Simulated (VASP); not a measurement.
# Au (Fm-3m) in VASP: single point with PBEsol

Aim: the single point of Au with PBEsol.

All numbers are computed with VASP 6.6.1; they aren't measurements. Logs are shortened: lines on timing, memory, paths and dates and some standing lists are left out, and cuts for length are marked.

### Step 1. Starting point

Symmetry: Fm-3m, No. 225, cubic system. Conventional cell: a = 4.072 Å, b = 4.072 Å, c = 4.072 Å, α = 90.00°, β = 90.00°, γ = 90.00°. Around Au (site symmetry m-3m) lie 12 Au at 2.88 Å.

### Step 2. Single point, PBEsol

File INCAR:

```
PREC = Accurate
ENCUT = 520
EDIFF = 1E-7
ISMEAR = -1
SIGMA = 0.1
LREAL = F
LASPH = T
NELM = 80
ALGO = Normal
ISIF = 2
LWAVE = F
LCHARG = T
GGA = PS
LELF = T
LVHAR = T
NBANDS = 12
```

File KPOINTS:

```
regular mesh
0
Gamma
  12 12 12
```

File POSCAR:

```
Au
1.0
    0.0000000000      2.0360000000      2.0360000000
    2.0360000000      0.0000000000      2.0360000000
    2.0360000000      2.0360000000      0.0000000000
Au
1
Direct
    0.0000000000      0.0000000000      0.0000000000
```

Potentials or basis: VASP PAW PBE potentials, release 64 (Au).

Launch:

```bash
$ cat potpaw_PBE.64/Au/POTCAR > POTCAR
$ mpirun -np 1 vasp_std > vasp.out
```

OUTCAR:

```text
PREC = Accurate
   ENCUT = 520
   EDIFF = 1E-7
   ISMEAR = -1
   LREAL = F
   LASPH = T
   NELM = 80
   ISIF = 2
   GGA = PS

 ion  position               nearest neighbor table
   1  0.000  0.000  0.000-

  LATTYP: Found a face centered cubic cell.
 ALAT       =     4.0720000000

  Lattice vectors:

 A1 = (   0.0000000000,   2.0360000000,   2.0360000000)
 A2 = (   2.0360000000,   0.0000000000,   2.0360000000)
 A3 = (   2.0360000000,   2.0360000000,   0.0000000000)

Analysis of symmetry for initial positions (statically):
=====================================================================
 Subroutine PRICEL returns:
 Original cell was already a primitive cell.

 Routine SETGRP: Setting up the symmetry group for a
 face centered cubic supercell.

 Subroutine GETGRP returns: Found 48 space group operations
[... 9 lines left out ...]

 Routine SETGRP: Setting up the symmetry group for a
 face centered cubic supercell.

 Subroutine GETGRP returns: Found 48 space group operations
[... 11 lines left out ...]
                                     Primitive cell

  volume of cell :      16.8796

  direct lattice vectors                    reciprocal lattice vectors
     0.000000000  2.036000000  2.036000000    -0.245579568  0.245579568  0.245579568
     2.036000000  0.000000000  2.036000000     0.245579568 -0.245579568  0.245579568
     2.036000000  2.036000000  0.000000000     0.245579568  0.245579568 -0.245579568

  length of vectors
     2.879338813  2.879338813  2.879338813     0.425356289  0.425356289  0.425356289

  position of ions in fractional coordinates (direct lattice)
     0.000000000  0.000000000  0.000000000

  ion indices of the primitive-cell ions
   primitive index   ion index
                 1           1

----------------------------------------------------------------------------------------

 KPOINTS: regular mesh

Automatic generation of k-mesh.
 Grid dimensions read from file:
 generate k-points for:   12   12   12

 Generating k-lattice:

  Cartesian coordinates                     Fractional coordinates (reciprocal lattice)
    -0.020464964  0.020464964  0.020464964     0.083333333  0.000000000  0.000000000
     0.020464964 -0.020464964  0.020464964     0.000000000  0.083333333  0.000000000
     0.020464964  0.020464964 -0.020464964     0.000000000  0.000000000  0.083333333

  Length of vectors
     0.035446357  0.035446357  0.035446357
[... 52 lines left out ...]
   ENCUT  =  520.0 eV  38.22 Ry    6.18 a.u.   5.35  5.35  5.35*2*pi/ulx,y,z
   NELM   =     80;   NELMIN=  2; NELMDL= -5     # of ELM steps
   EDIFF  = 0.1E-06   stopping-criterion for ELM
   LREAL  =      F    real-space projection
   EDIFFG = 0.1E-05   stopping-criterion for IOM
   NSW    =      0    number of steps for IOM
   IBRION =     -1    ionic relax: 0-MD 1-quasi-New 2-CG
   NFREE  =      0    steps in history (QN), initial steepest desc. (CG)
   ISIF   =      2    stress and relaxation
   ISYM   =      2    0-nonsym 1-usesym 2-fastsym
   POTIM  = 0.5000    time-step for ionic-motion
   TEBEG  =    0.0;   TEEND  =   0.0 temperature during run
   PSTRESS=    0.0 pullay stress
   NELECT =      11.0000    total number of electrons
   NUPDOWN=      -1.0000    fix difference up-down
   EMIN   =  10.00;   EMAX   =-10.00  energy-range for DOS
   EFERMI =   0.00;   METHOD = LEGACY
   ISMEAR =    -1;   SIGMA  =   0.10  broadening in eV -4-tet -1-fermi 0-gaus
   EFERMI_NEDOS =   21; number of points for ismear=-14 and -15
   IALGO  =     38    algorithm
   IMIX   =      4    mixing-type and parameters
     AMIX     =   0.40;   BMIX     =  1.00
     AMIX_MAG =   1.60;   BMIX_MAG =  1.00
  volume/ion in A,a.u.               =      16.88       113.91
  Fermi-wavevector in a.u.,A,eV,Ry     =   1.419334  2.682152 27.409061  2.014509
  Thomas-Fermi vector in A             =   2.540365
   LORBIT       =      0    0 simple, 1 ext, 2 COOP (PROOUT), +10 PAW based schemes
   GGA     = PS    functional components
   LHFCALC =     F    Hartree Fock is set to
   AEXX    =    0.0000 exact exchange contribution
   IVDW    =     0    specifies the selected vdW correction
   LEPSILON=     F    determine dielectric tensor
   LRPA    =     F    only Hartree local field effects (RPA)
 non-spin polarized calculation
  energy-cutoff  :      520.00
  volume of cell :       16.88
 maximum number of plane-waves:       467
 NGX is ok and might be reduce to    24
   NGX = 11   NGY = 11   NGZ = 11

 number of electron      10.9999999 magnetization

 Free energy of the ion-electron system (eV)
  ---------------------------------------------------
  ext. energy  EPLUGINS =         0.00000000
  ---------------------------------------------------
  free energy    TOTEN  =        -3.92093996 eV

  energy without entropy =       -3.90763582  energy(sigma->0) =       -3.91428789

 E-fermi :   9.3985     XC(G=0): -12.9423

 val. band max:        9.3438192054   @ k =   0.5000   0.3333   0.1667
 cond. band min:       9.5156805627   @ k =   0.5000   0.2500   0.0833
 fundamental gap:      0.1718613574
 Fermi energy:         9.3985179236

 k-point     1 :       0.0000    0.0000    0.0000
  band No.  band energies     occupation
      1      -0.5848      2.00000
      2       4.7041      2.00000
      3       4.7041      2.00000
      4       4.7041      2.00000
      5       6.2605      2.00000
      6       6.2605      2.00000
      7      23.9242      0.00000
      8      27.9756      0.00000
      9      27.9756      0.00000
     10      27.9756      0.00000
     11      32.8732      0.00000
     12      37.6413      0.00000
[... 331 lines left out ...]
 k-point    24 :      -0.4167    0.1667    0.0000
  band No.  band energies     occupation
      1       2.6776      2.00000
      2       4.2908      2.00000
      3       5.1882      2.00000
      4       5.6182      2.00000
      5       7.2575      2.00000
      6      10.6581      0.00001
      7      12.9929      0.00000
      8      22.3017      0.00000
      9      25.0418      0.00000
     10      25.7281      0.00000
     11      34.1431      0.00000
     12      34.8202      0.00000

 [... further k-points ...]
[... 5 lines left out ...]
  --------------------------------------------------------------------------------------
  -------------------------------------------------------------------------------------
  Total        0.1256379      0.1256379      0.1256379     -0.0000000      0.0000000     -0.0000000
  in kB       11.9252619     11.9252619     11.9252619     -0.0000000      0.0000000     -0.0000000
  external PRESSURE =      11.9252619 kB  Pullay stress =       0.0000000 kB

 VOLUME and BASIS-vectors are now :
 -----------------------------------------------------------------------------
  energy-cutoff  :      520.00
  volume of cell :       16.88
      direct lattice vectors                 reciprocal lattice vectors
     0.000000000  2.036000000  2.036000000    -0.245579568  0.245579568  0.245579568
     2.036000000  0.000000000  2.036000000     0.245579568 -0.245579568  0.245579568
     2.036000000  2.036000000  0.000000000     0.245579568  0.245579568 -0.245579568

 POSITION                                       TOTAL-FORCE (eV/Angst)
 -----------------------------------------------------------------------------------
      0.00000      0.00000      0.00000         0.000000      0.000000      0.000000
 -----------------------------------------------------------------------------------
    total drift:                               -0.000000     -0.000000     -0.000000

  FREE ENERGIE OF THE ION-ELECTRON SYSTEM (eV)
  ---------------------------------------------------
  free  energy   TOTEN  =        -3.9209399609 eV

  energy  without entropy=       -3.9076358223  energy(sigma->0) =       -3.91428789
```

OSZICAR:

```text
N       E                     dE             d eps       ncg     rms          rms(c)
DAV:   1     0.510534907067E+02    0.51053E+02   -0.56365E+03  1768   0.819E+02
DAV:   2    -0.357307732690E+01   -0.54627E+02   -0.52053E+02  2032   0.191E+02
DAV:   3    -0.425983291063E+01   -0.68676E+00   -0.68631E+00  2104   0.209E+01
DAV:   4    -0.426212313622E+01   -0.22902E-02   -0.22901E-02  2072   0.138E+00
DAV:   5    -0.426213932356E+01   -0.16187E-04   -0.16186E-04  2124   0.110E-01    0.991E+00
DAV:   6    -0.394787495989E+01    0.31426E+00   -0.83659E-01  1852   0.736E+00    0.609E+00
DAV:   7    -0.392400729559E+01    0.23868E-01   -0.77831E-02  2052   0.223E+00    0.289E+00
DAV:   8    -0.392095650151E+01    0.30508E-02   -0.20526E-03  1972   0.424E-01    0.322E-01
DAV:   9    -0.392093687626E+01    0.19625E-04   -0.13824E-05  2036   0.344E-02    0.128E-02
DAV:  10    -0.392093992516E+01   -0.30489E-05   -0.12385E-06  2076   0.854E-03    0.106E-03
DAV:  11    -0.392093996091E+01   -0.35751E-07   -0.64009E-08  1388   0.210E-03
   1 F= -.39209400E+01 E0= -.39142879E+01  d E =-.133041E-01
```

Run time: 11 s. Hardware: 1 thread of AMD EPYC 9R45 (Zen 5), shared host; peak memory 0.11 GiB.

What came out:

```yaml
Free_energy: -3.9209 eV
Pressure: 1.2 GPa
Band_gap_on_the_k_mesh: none (metal or under the smearing width)
```

Caveat: the PAW data sets were made with another functional, which shifts forces and pressure a little. Spin-orbit coupling is left out, which matters for the levels of Au.
